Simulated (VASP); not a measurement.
# MgAl3 (I4/mmm) in VASP: notebook

Runs on MgAl3. Level: PBEsol. Tasks: single point.

All numbers are computed with VASP 6.6.1; they aren't measurements. Logs are shortened: lines on timing, memory, paths and dates and some standing lists are left out, and cuts for length are marked.

## 1. The cell of the first run

The structure is tetragonal, space group I4/mmm (No. 139). Conventional cell: a = 4.100 Å, b = 4.100 Å, c = 8.320 Å, α = 90.00°, β = 90.00°, γ = 90.00°. Within 3.8 Å of Mg (site symmetry 4/mmm) lie 12 Al at 2.90 to 2.92 Å. Within 3.8 Å of Al (site symmetry 4/mmm) lie 4 Mg at 2.90 Å and 8 Al at 2.92 Å. Within 3.8 Å of Al (site symmetry -4m2) lie 8 Al at 2.90 to 2.92 Å and 4 Mg at 2.92 Å.

## 2. Single point, PBEsol

INCAR reads:

```
  PREC = Accurate
  ENCUT = 600
  EDIFF = 1E-6
  ISMEAR = 1
  SIGMA = 0.1
  LREAL = False
  LASPH = True
  NELM = 120
  ALGO = Normal
  ISIF = 2
  LWAVE = False
  LCHARG = False
  GGA = PS
  NBANDS = 14
  GGA_COMPAT = False
```

KPOINTS reads:

```
regular mesh
0
Gamma
  7 7 7
```

POSCAR reads:

```
MgAl3
1.0
   -2.0501045413      2.0501045413      4.1598438595
    2.0501045413     -2.0501045413      4.1598438595
    2.0501045413      2.0501045413     -4.1598438595
Mg Al
1 3
Direct
    0.0000000000      0.0000000000      0.0000000000
    0.5000000000      0.5000000000      0.0000000000
    0.2500000000      0.7500000000      0.5000000000
    0.7500000000      0.2500000000      0.5000000000
```

Potentials or basis: VASP PAW PBE potentials, release 64 (Mg, Al).

On the command line:

```bash
cat potpaw_PBE.64/Mg/POTCAR potpaw_PBE.64/Al/POTCAR > POTCAR
mpirun -np 1 vasp_std > vasp.out
```

OUTCAR:

```text
PREC = Accurate
   ENCUT = 600
   EDIFF = 1E-6
   ISMEAR = 1
   LREAL = False
   LASPH = True
   NELM = 120
   ISIF = 2
   GGA = PS

 ion  position               nearest neighbor table
   1  0.000  0.000  0.000-   2 2.90   2 2.90   2 2.90   2 2.90   4 2.92   3 2.92   4 2.92   3 2.92
                             4 2.92   4 2.92   3 2.92   3 2.92
   2  0.500  0.500  0.000-   1 2.90   1 2.90   1 2.90   1 2.90   4 2.92   3 2.92   4 2.92   3 2.92
                             3 2.92   3 2.92   4 2.92   4 2.92
   3  0.250  0.750  0.500-   4 2.90   4 2.90   4 2.90   4 2.90   2 2.92   1 2.92   2 2.92   1 2.92
                             1 2.92   1 2.92   2 2.92   2 2.92
   4  0.750  0.250  0.500-   3 2.90   3 2.90   3 2.90   3 2.90   2 2.92   1 2.92   2 2.92   1 2.92
                             2 2.92   2 2.92   1 2.92   1 2.92

  LATTYP: Found a body centered tetragonal cell.
 ALAT       =     4.1002090826
 C/A-ratio  =     2.0290886517

  Lattice vectors:

 A1 = (  -2.0501045413,   2.0501045413,   4.1598438595)
 A2 = (   2.0501045413,  -2.0501045413,   4.1598438595)
 A3 = (   2.0501045413,   2.0501045413,  -4.1598438595)

Analysis of symmetry for initial positions (statically):
=====================================================================
 Subroutine PRICEL returns:
 Original cell was already a primitive cell.

 Routine SETGRP: Setting up the symmetry group for a
 body centered tetragonal supercell.

 Subroutine GETGRP returns: Found 16 space group operations
 (whereof 16 operations were pure point group operations)
 out of a pool of 16 trial point group operations.

The static configuration has the point symmetry D_4h.

Analysis of symmetry for dynamics (positions and initial velocities):
=====================================================================
 Subroutine PRICEL returns:
 Original cell was already a primitive cell.

 Routine SETGRP: Setting up the symmetry group for a
 body centered tetragonal supercell.

 Subroutine GETGRP returns: Found 16 space group operations
 (whereof 16 operations were pure point group operations)
 out of a pool of 16 trial point group operations.

The dynamic configuration has the point symmetry D_4h.

 Subroutine INISYM returns: Found 16 space group operations
 (whereof 16 operations are pure point group operations),
 and found     1 'primitive' translations

----------------------------------------------------------------------------------------
[... 110 lines left out ...]
   EMIN   =  10.00;   EMAX   =-10.00  energy-range for DOS
   EFERMI =   0.00;   METHOD = LEGACY
   ISMEAR =     1;   SIGMA  =   0.10  broadening in eV -4-tet -1-fermi 0-gaus
   EFERMI_NEDOS =   21; number of points for ismear=-14 and -15
   IALGO  =     38    algorithm
   IMIX   =      4    mixing-type and parameters
     AMIX     =   0.40;   BMIX     =  1.00
     AMIX_MAG =   1.60;   BMIX_MAG =  1.00
  volume/ion in A,a.u.               =      17.48       117.98
  Fermi-wavevector in a.u.,A,eV,Ry     =   0.883709  1.669968 10.625360  0.780942
  Thomas-Fermi vector in A             =   2.004512
   LORBIT       =      0    0 simple, 1 ext, 2 COOP (PROOUT), +10 PAW based schemes
   GGA     = PS    functional components
   LHFCALC =     F    Hartree Fock is set to
   AEXX    =    0.0000 exact exchange contribution
   IVDW    =     0    specifies the selected vdW correction
   LEPSILON=     F    determine dielectric tensor
   LRPA    =     F    only Hartree local field effects (RPA)
 non-spin polarized calculation
 Methfessel and Paxton  Order N= 1 SIGMA  =   0.10
  energy-cutoff  :      600.00
  volume of cell :       69.93
 maximum number of plane-waves:      2347
 NGX is ok and might be reduce to    42
   NGX = 21   NGY = 21   NGZ = 21

 number of electron      11.0000000 magnetization

 Free energy of the ion-electron system (eV)
  ---------------------------------------------------
  ext. energy  EPLUGINS =         0.00000000
  ---------------------------------------------------
  free energy    TOTEN  =       -13.97345728 eV

  energy without entropy =      -13.97386261  energy(sigma->0) =      -13.97359239

 E-fermi :   6.4037     XC(G=0):  -9.8932

 val. band max:        6.3796637615   @ k =  -0.2857   0.4286   0.2857
 cond. band min:       6.4197064647   @ k =  -0.4286  -0.4286   0.1429
 fundamental gap:      0.0400427032
 Fermi energy:         6.4037357421

 k-point     1 :       0.0000    0.0000    0.0000
  band No.  band energies     occupation
      1      -3.6629      2.00000
      2       4.1095      2.00000
      3       5.1956      2.00000
      4       5.9123      2.00000
      5       5.9123      2.00000
      6       6.7174     -0.00009
      7       6.7174     -0.00009
      8       7.0727     -0.00000
      9       7.4451     -0.00000
     10       7.5385     -0.00000
     11       9.6509      0.00000
     12      12.2105      0.00000
     13      12.8365      0.00000
     14      12.8365      0.00000
[... 377 lines left out ...]
      1      -0.2275      2.00000
      2       0.4237      2.00000
      3       1.1143      2.00000
      4       2.4683      2.00000
      5       5.1927      2.00000
      6       6.0519      2.00001
      7       7.4555     -0.00000
      8       8.9742      0.00000
      9       9.8427      0.00000
     10      11.3220      0.00000
     11      11.9494      0.00000
     12      14.3011      0.00000
     13      14.5327      0.00000
     14      15.5541      0.00000

 [... further k-points ...]

------------------------ aborting loop because EDIFF is reached ----------------------------------------

  FORCE on cell =-STRESS in cart. coord.  units (eV):
  Direction    XX          YY          ZZ          XY          YZ          ZX
  --------------------------------------------------------------------------------------
  -------------------------------------------------------------------------------------
  Total        0.0710512      0.0710512     -0.0850652      0.0000000      0.0000000      0.0000000
  in kB        1.6277695      1.6277695     -1.9488267      0.0000000      0.0000000      0.0000000
  external PRESSURE =       0.4355708 kB  Pullay stress =       0.0000000 kB

 VOLUME and BASIS-vectors are now :
 -----------------------------------------------------------------------------
  energy-cutoff  :      600.00
  volume of cell :       69.93
      direct lattice vectors                 reciprocal lattice vectors
    -2.050104541  2.050104541  4.159843859     0.000000000  0.243890002  0.120196819
     2.050104541 -2.050104541  4.159843859     0.243890002  0.000000000  0.120196819
     2.050104541  2.050104541 -4.159843859     0.243890002  0.243890002  0.000000000

 POSITION                                       TOTAL-FORCE (eV/Angst)
 -----------------------------------------------------------------------------------
      0.00000      0.00000      0.00000        -0.000000     -0.000000     -0.000000
      0.00000      0.00000      4.15984        -0.000000     -0.000000     -0.000000
      2.05010     -0.00000      2.07992         0.000000     -0.000000     -0.000000
     -0.00000      2.05010      2.07992        -0.000000      0.000000      0.000000
 -----------------------------------------------------------------------------------
    total drift:                                0.000000      0.000000     -0.000000

  FREE ENERGIE OF THE ION-ELECTRON SYSTEM (eV)
  ---------------------------------------------------
  free  energy   TOTEN  =       -13.9734572833 eV

  energy  without entropy=      -13.9738626147  energy(sigma->0) =      -13.97359239
```

It took 74 s on 1 thread of Intel Xeon 8259CL, shared host; peak memory 0.27 GiB.

Results:

| Property | Result |
| --- | --- |
| Free energy | -13.9735 eV |
| Pressure | 0.0 GPa |
| Band gap on the k mesh | zero (an odd number of electrons rules out a gap without spin polarisation) |

Stress tensor (GPa, compression positive):
```
 0.16  0.00  0.00
 0.00  0.16  0.00
 0.00  0.00 -0.19
```

Levels at points of the mesh, in eV from the Fermi level:
```tsv
k point	band 3	band 4	band 5	band 6	band 7	band 8
(0.00, 0.00, 0.00)	-1.21	-0.49	-0.49	0.31	0.31	0.67
```

Caveat: the PAW data sets were made with another functional, which shifts forces and pressure a little.

## 3. Single point, PBEsol

This run uses another cell than the first one, of 17.24 Å³/atom.

INCAR reads:

```
PREC = Accurate
ENCUT = 600
EDIFF = 1E-6
ISMEAR = 1
SIGMA = 0.1
LREAL = F
LASPH = T
NELM = 120
ALGO = Normal
ISIF = 2
LWAVE = F
LCHARG = T
GGA = PS
LELF = T
LVHAR = T
NBANDS = 14
GGA_COMPAT = F
```

KPOINTS is that of step 2.

POSCAR reads:

```
MgAl3
1.0
   -2.0454700000      2.0454700000      4.1203850000
    2.0454700000     -2.0454700000      4.1203850000
    2.0454700000      2.0454700000     -4.1203850000
Mg Al
1 3
Direct
    0.0000000000      0.0000000000      0.0000000000
    0.5000000000      0.5000000000      0.0000000000
    0.2500000000      0.7500000000      0.5000000000
    0.7500000000      0.2500000000      0.5000000000
```

Potentials or basis: VASP PAW PBE potentials, release 64 (Mg, Al).

On the command line:

```bash
cat potpaw_PBE.64/Mg/POTCAR potpaw_PBE.64/Al/POTCAR > POTCAR
mpirun -np 1 vasp_std > vasp.out
```

It took 47 s on 1 thread of Intel Xeon 8259CL, shared host; peak memory 0.26 GiB.

The run converged. Its results:

- Free energy: -13.9697 eV
- Pressure: 1.0 GPa
- Band gap on the k mesh: zero (an odd number of electrons rules out a gap without spin polarisation)

Stress tensor (GPa, compression positive):
```
0.79 0.00 0.00
0.00 0.79 0.00
0.00 0.00 1.55
```

Levels at points of the mesh, in eV from the Fermi level:
```tsv
k point	band 2	band 3	band 4	band 5	band 6	band 7	band 8	band 9
(0.00, 0.00, 0.00)	-2.23	-1.09	-0.49	-0.49	0.31	0.31	0.65	1.11
```

Caveat: the PAW data sets were made with another functional, which shifts forces and pressure a little.

The gap in the log of VASP goes by the Fermi energy; the results here count the filled bands.